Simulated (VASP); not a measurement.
# ZnPt (P4/mmm) in VASP: notebook

ZnPt is run at these levels: PBEsol; tasks: single point, relaxation of cell and atoms.

Everything below comes from runs of VASP 6.6.1. Logs are shortened: lines on timing, memory, paths and dates and some standing lists are left out, and cuts for length are marked.

### 1 The cell of the first run

It takes space group P4/mmm (No. 123, tetragonal). Conventional cell: a = 2.848 Å, b = 2.848 Å, c = 3.441 Å, α = 90.00°, β = 90.00°, γ = 90.00°. Within 3.5 Å of Zn (site symmetry 4/mmm) lie 8 Pt at 2.65 Å and 6 Zn at 2.85 to 3.44 Å. Within 3.5 Å of Pt (site symmetry 4/mmm) lie 8 Zn at 2.65 Å and 6 Pt at 2.85 to 3.44 Å.

### 2 Single point, PBEsol

Input file INCAR:

```
SYSTEM = ZnPt
PREC = Accurate
ENCUT = 520
EDIFF = 1E-7
ISMEAR = 1
SIGMA = 0.05
LREAL = .False.
LASPH = .True.
NELM = 80
ALGO = Normal
ISIF = 2
LWAVE = .False.
LCHARG = .True.
GGA = PS
LELF = .True.
LVHAR = .True.
NBANDS = 18
```

Input file KPOINTS:

```
Automatic mesh
0
Gamma
  7 7 6
  0 0 0
```

Input file POSCAR:

```
ZnPt
1.0
    2.8481189306      0.0000000000      0.0000000000
    0.0000000000      2.8481189306      0.0000000000
    0.0000000000      0.0000000000      3.4407062001
Zn Pt
1 1
Direct
    0.5000000000      0.5000000000      0.5000000000
    0.0000000000      0.0000000000      0.0000000000
```

Potentials or basis: VASP PAW PBE potentials, release 64 (Zn, Pt).

The run is started by

```sh
> cat potpaw_PBE.64/Zn/POTCAR potpaw_PBE.64/Pt/POTCAR > POTCAR
> mpirun -np 1 vasp_std > vasp.out
```

OUTCAR:

```text
SYSTEM = ZnPt
   PREC = Accurate
   ENCUT = 520
   EDIFF = 1E-7
   ISMEAR = 1
   LREAL = .False.
   LASPH = .True.
   NELM = 80
   ISIF = 2
   GGA = PS

 ion  position               nearest neighbor table
   1  0.500  0.500  0.500-   2 2.65   2 2.65   2 2.65   2 2.65   2 2.65   2 2.65   2 2.65   2 2.65

   2  0.000  0.000  0.000-   1 2.65   1 2.65   1 2.65   1 2.65   1 2.65   1 2.65   1 2.65   1 2.65

  LATTYP: Found a simple tetragonal cell.
 ALAT       =     2.8481189306
 C/A-ratio  =     1.2080626842

  Lattice vectors:

 A1 = (   2.8481189306,   0.0000000000,   0.0000000000)
 A2 = (   0.0000000000,   2.8481189306,   0.0000000000)
 A3 = (   0.0000000000,   0.0000000000,   3.4407062001)

Analysis of symmetry for initial positions (statically):
=====================================================================
 Subroutine PRICEL returns:
 Original cell was already a primitive cell.

 Routine SETGRP: Setting up the symmetry group for a
 simple tetragonal supercell.

 Subroutine GETGRP returns: Found 16 space group operations
 (whereof 16 operations were pure point group operations)
 out of a pool of 16 trial point group operations.

The static configuration has the point symmetry D_4h.

Analysis of symmetry for dynamics (positions and initial velocities):
=====================================================================
 Subroutine PRICEL returns:
 Original cell was already a primitive cell.

 Routine SETGRP: Setting up the symmetry group for a
 simple tetragonal supercell.

 Subroutine GETGRP returns: Found 16 space group operations
 (whereof 16 operations were pure point group operations)
 out of a pool of 16 trial point group operations.

The dynamic configuration has the point symmetry D_4h.

 Subroutine INISYM returns: Found 16 space group operations
 (whereof 16 operations are pure point group operations),
 and found     1 'primitive' translations

----------------------------------------------------------------------------------------

                                     Primitive cell

  volume of cell :      27.9103

  direct lattice vectors                    reciprocal lattice vectors
     2.848118931  0.000000000  0.000000000     0.351108933  0.000000000  0.000000000
     0.000000000  2.848118931  0.000000000     0.000000000  0.351108933  0.000000000
     0.000000000  0.000000000  3.440706200     0.000000000  0.000000000  0.290638009

  length of vectors
     2.848118931  2.848118931  3.440706200     0.351108933  0.351108933  0.290638009

  position of ions in fractional coordinates (direct lattice)
[... 80 lines left out ...]
   LREAL  =      F    real-space projection
   EDIFFG = 0.1E-05   stopping-criterion for IOM
   NSW    =      0    number of steps for IOM
   IBRION =     -1    ionic relax: 0-MD 1-quasi-New 2-CG
   NFREE  =      0    steps in history (QN), initial steepest desc. (CG)
   ISIF   =      2    stress and relaxation
   ISYM   =      2    0-nonsym 1-usesym 2-fastsym
   POTIM  = 0.5000    time-step for ionic-motion
   TEBEG  =    0.0;   TEEND  =   0.0 temperature during run
   PSTRESS=    0.0 pullay stress
   NELECT =      22.0000    total number of electrons
   NUPDOWN=      -1.0000    fix difference up-down
   EMIN   =  10.00;   EMAX   =-10.00  energy-range for DOS
   EFERMI =   0.00;   METHOD = LEGACY
   ISMEAR =     1;   SIGMA  =   0.05  broadening in eV -4-tet -1-fermi 0-gaus
   EFERMI_NEDOS =   21; number of points for ismear=-14 and -15
   IALGO  =     38    algorithm
   IMIX   =      4    mixing-type and parameters
     AMIX     =   0.40;   BMIX     =  1.00
     AMIX_MAG =   1.60;   BMIX_MAG =  1.00
  volume/ion in A,a.u.               =      13.96        94.17
  Fermi-wavevector in a.u.,A,eV,Ry     =   1.512265  2.857766 31.115764  2.286944
  Thomas-Fermi vector in A             =   2.622212
   LORBIT       =      0    0 simple, 1 ext, 2 COOP (PROOUT), +10 PAW based schemes
   GGA     = PS    functional components
   LHFCALC =     F    Hartree Fock is set to
   AEXX    =    0.0000 exact exchange contribution
   IVDW    =     0    specifies the selected vdW correction
   LEPSILON=     F    determine dielectric tensor
   LRPA    =     F    only Hartree local field effects (RPA)
 non-spin polarized calculation
 Methfessel and Paxton  Order N= 1 SIGMA  =   0.05
  energy-cutoff  :      520.00
  volume of cell :       27.91
 maximum number of plane-waves:       773
 NGX is ok and might be reduce to    24
   NGX = 11   NGY = 11   NGZ = 13

 number of electron      22.0000007 magnetization

 Free energy of the ion-electron system (eV)
  ---------------------------------------------------
  ext. energy  EPLUGINS =         0.00000000
  ---------------------------------------------------
  free energy    TOTEN  =        -9.66353308 eV

  energy without entropy =       -9.66294685  energy(sigma->0) =       -9.66333767

 E-fermi :   7.6081     XC(G=0): -13.1513

 val. band max:        7.5900450688   @ k =   0.4286   0.4286   0.1667
 cond. band min:       7.6177862208   @ k =   0.4286   0.1429   0.5000
 fundamental gap:      0.0277411520
 Fermi energy:         7.6081120560

 k-point     1 :       0.0000    0.0000    0.0000
  band No.  band energies     occupation
      1      -3.0760      2.00000
      2      -0.2342      2.00000
      3      -0.1713      2.00000
      4       0.6447      2.00000
      5       0.6447      2.00000
      6       0.8836      2.00000
[... 481 lines left out ...]
      5       0.7686      2.00000
      6       1.8988      2.00000
[... 10 lines left out ...]
     17      23.6820      0.00000
     18      25.2696      0.00000

 [... further k-points ...]

------------------------ aborting loop because EDIFF is reached ----------------------------------------

  FORCE on cell =-STRESS in cart. coord.  units (eV):
  Direction    XX          YY          ZZ          XY          YZ          ZX
  --------------------------------------------------------------------------------------
  -------------------------------------------------------------------------------------
  Total        0.0816782      0.0816782      0.1037388      0.0000000      0.0000000      0.0000000
  in kB        4.6887024      4.6887024      5.9550846      0.0000000      0.0000000      0.0000000
  external PRESSURE =       5.1108298 kB  Pullay stress =       0.0000000 kB

 VOLUME and BASIS-vectors are now :
 -----------------------------------------------------------------------------
  energy-cutoff  :      520.00
  volume of cell :       27.91
      direct lattice vectors                 reciprocal lattice vectors
     2.848118931  0.000000000  0.000000000     0.351108933  0.000000000  0.000000000
     0.000000000  2.848118931  0.000000000     0.000000000  0.351108933  0.000000000
     0.000000000  0.000000000  3.440706200     0.000000000  0.000000000  0.290638009

 POSITION                                       TOTAL-FORCE (eV/Angst)
 -----------------------------------------------------------------------------------
      1.42406      1.42406      1.72035         0.000000      0.000000      0.000000
      0.00000      0.00000      0.00000         0.000000      0.000000      0.000000
 -----------------------------------------------------------------------------------
    total drift:                                0.000000      0.000000     -0.000000

  FREE ENERGIE OF THE ION-ELECTRON SYSTEM (eV)
  ---------------------------------------------------
  free  energy   TOTEN  =        -9.6635330750 eV

  energy  without entropy=       -9.6629468534  energy(sigma->0) =       -9.66333767
```

OSZICAR:

```text
N       E                     dE             d eps       ncg     rms          rms(c)
DAV:   1     0.117477677109E+03    0.11748E+03   -0.11008E+04  1520   0.167E+03
DAV:   2    -0.476114476995E+01   -0.12224E+03   -0.11619E+03  1484   0.304E+02
DAV:   3    -0.100885354014E+02   -0.53274E+01   -0.52722E+01  1614   0.660E+01
DAV:   4    -0.101367923538E+02   -0.48257E-01   -0.48239E-01  1602   0.559E+00
DAV:   5    -0.101373557853E+02   -0.56343E-03   -0.56342E-03  1576   0.656E-01    0.111E+01
DAV:   6    -0.971366007972E+01    0.42370E+00   -0.10166E+00  1634   0.200E+01    0.576E+00
DAV:   7    -0.967276520298E+01    0.40895E-01   -0.56322E-02  1796   0.246E+00    0.238E+00
DAV:   8    -0.966362856368E+01    0.91366E-02   -0.73165E-03  1804   0.123E+00    0.149E-01
DAV:   9    -0.966354982636E+01    0.78737E-04   -0.92122E-04  1540   0.330E-01    0.681E-02
DAV:  10    -0.966353389524E+01    0.15931E-04   -0.57585E-05  1840   0.153E-01    0.239E-02
DAV:  11    -0.966353285889E+01    0.10364E-05   -0.12378E-05  1606   0.358E-02    0.823E-03
DAV:  12    -0.966353298514E+01   -0.12626E-06   -0.65091E-07  1540   0.752E-03    0.215E-03
DAV:  13    -0.966353307502E+01   -0.89873E-07   -0.86375E-08   870   0.397E-03
   1 F= -.96635331E+01 E0= -.96633377E+01  d E =-.586222E-03
```

Run time: 27 s. Hardware: 1 thread of Intel Xeon 8259CL, shared host; peak memory 0.16 GiB.

Results:

| Property | Result |
| --- | --- |
| Free energy | -9.6635 eV |
| Pressure | 0.5 GPa |
| Band gap on the k mesh | zero (band 11 reaches 10.59 eV, above the bottom of band 12 at 6.20 eV) |

Caveat: the PAW data sets were made with another functional, which shifts forces and pressure a little; spin-orbit coupling is left out, which moves the levels of the heavy elements.

### 3 Relaxation of cell and atoms, PBEsol

This run uses another cell than the first one, of 14.40 Å³/atom, 1.032 times its volume.

Input file INCAR:

```
PREC     = Accurate       # precision mode
ENCUT    = 600            # plane-wave cutoff, eV
EDIFF    = 1E-6           # SCF threshold, eV
ISMEAR   = 1              # smearing method
SIGMA    = 0.05           # smearing width, eV
LREAL    = F              # projectors in reciprocal space
LASPH    = T              # aspherical terms in the spheres
NELM     = 60             # most SCF steps
ALGO     = Normal         # electronic algorithm
ISIF     = 3              # what is computed and relaxed
LWAVE    = F              # write WAVECAR
LCHARG   = F              # write CHGCAR
GGA      = PS             # functional
IBRION   = 2              # ionic algorithm
NSW      = 80             # ionic steps
EDIFFG   = -0.02          # ionic threshold
```

Input file KPOINTS:

```
regular mesh
0
Gamma
  7 7 6
```

Input file POSCAR:

```
ZnPt
1.0
    2.8640000000      0.0000000000      0.0000000000
    0.0000000000      2.8640000000      0.0000000000
    0.0000000000      0.0000000000      3.5100000000
Zn Pt
1 1
Direct
    0.5000000000      0.5000000000      0.5000000000
    0.0000000000      0.0000000000      0.0000000000
```

Potentials or basis: VASP PAW PBE potentials, release 64 (Zn, Pt).

The run is started by

```sh
> cat potpaw_PBE.64/Zn/POTCAR potpaw_PBE.64/Pt/POTCAR > POTCAR
> mpirun -np 1 vasp_std > vasp.out
```

It took 1.7 min on 1 thread of Intel Xeon 8259CL, shared host; peak memory 0.17 GiB.

It converged, with:

| Quantity | Value |
| --- | --- |
| Free energy | -9.6637 eV |
| Relaxed volume | 13.98 Å³/atom |
| Relaxed cell | a = 2.848 Å, b = 2.848 Å, c = 3.447 Å, α = 90.00°, β = 90.00°, γ = 90.00° |
| Space group after relaxing (to 0.05 Å) | P4/mmm (No. 123) |
| Energy gained by relaxing | 7.3 meV/atom |
| Ionic steps | 7 |
| Pressure after relaxing | 0.2 GPa |
| Band gap on the k mesh | zero (band 11 reaches 10.56 eV, above the bottom of band 12 at 6.17 eV) |

Step by step:
```csv
step,energy change (eV),largest force (eV/Å),pressure (GPa),volume (Å³)
1,0.0000,0.0000,-5.31,28.79
2,0.0185,0.0000,9.39,26.85
3,-0.0138,0.0000,-0.04,28.00
4,-0.0138,0.0000,0.02,27.99
5,-0.0138,0.0000,0.13,27.97
6,-0.0143,0.0000,0.18,27.97
7,-0.0145,0.0000,0.17,27.96
```

Final structure:
```cif
data_structure
_symmetry_space_group_name_H-M 'P 1'
_symmetry_Int_Tables_number 1
_cell_length_a 2.8481
_cell_length_b 2.8481
_cell_length_c 3.4471
_cell_angle_alpha 90.000
_cell_angle_beta 90.000
_cell_angle_gamma 90.000
_cell_volume 27.96
loop_
_atom_site_label
_atom_site_type_symbol
_atom_site_fract_x
_atom_site_fract_y
_atom_site_fract_z
_atom_site_occupancy
Zn1 Zn 0.50000 0.50000 0.50000 1
Pt1 Pt 0.00000 0.00000 0.00000 1
```

Levels at points of the mesh, in eV from the Fermi level:
```tsv
k point	band 9	band 10	band 11	band 12	band 13	band 14
(0.00, 0.00, 0.00)	-1.51	-1.51	-0.95	2.62	8.32	8.32
(0.00, 0.00, 0.50)	-2.51	-2.51	-1.84	-1.03	12.38	13.97
```

Caveat: the PAW data sets were made with another functional, which shifts forces and pressure a little; spin-orbit coupling is left out, which moves the levels of the heavy elements.
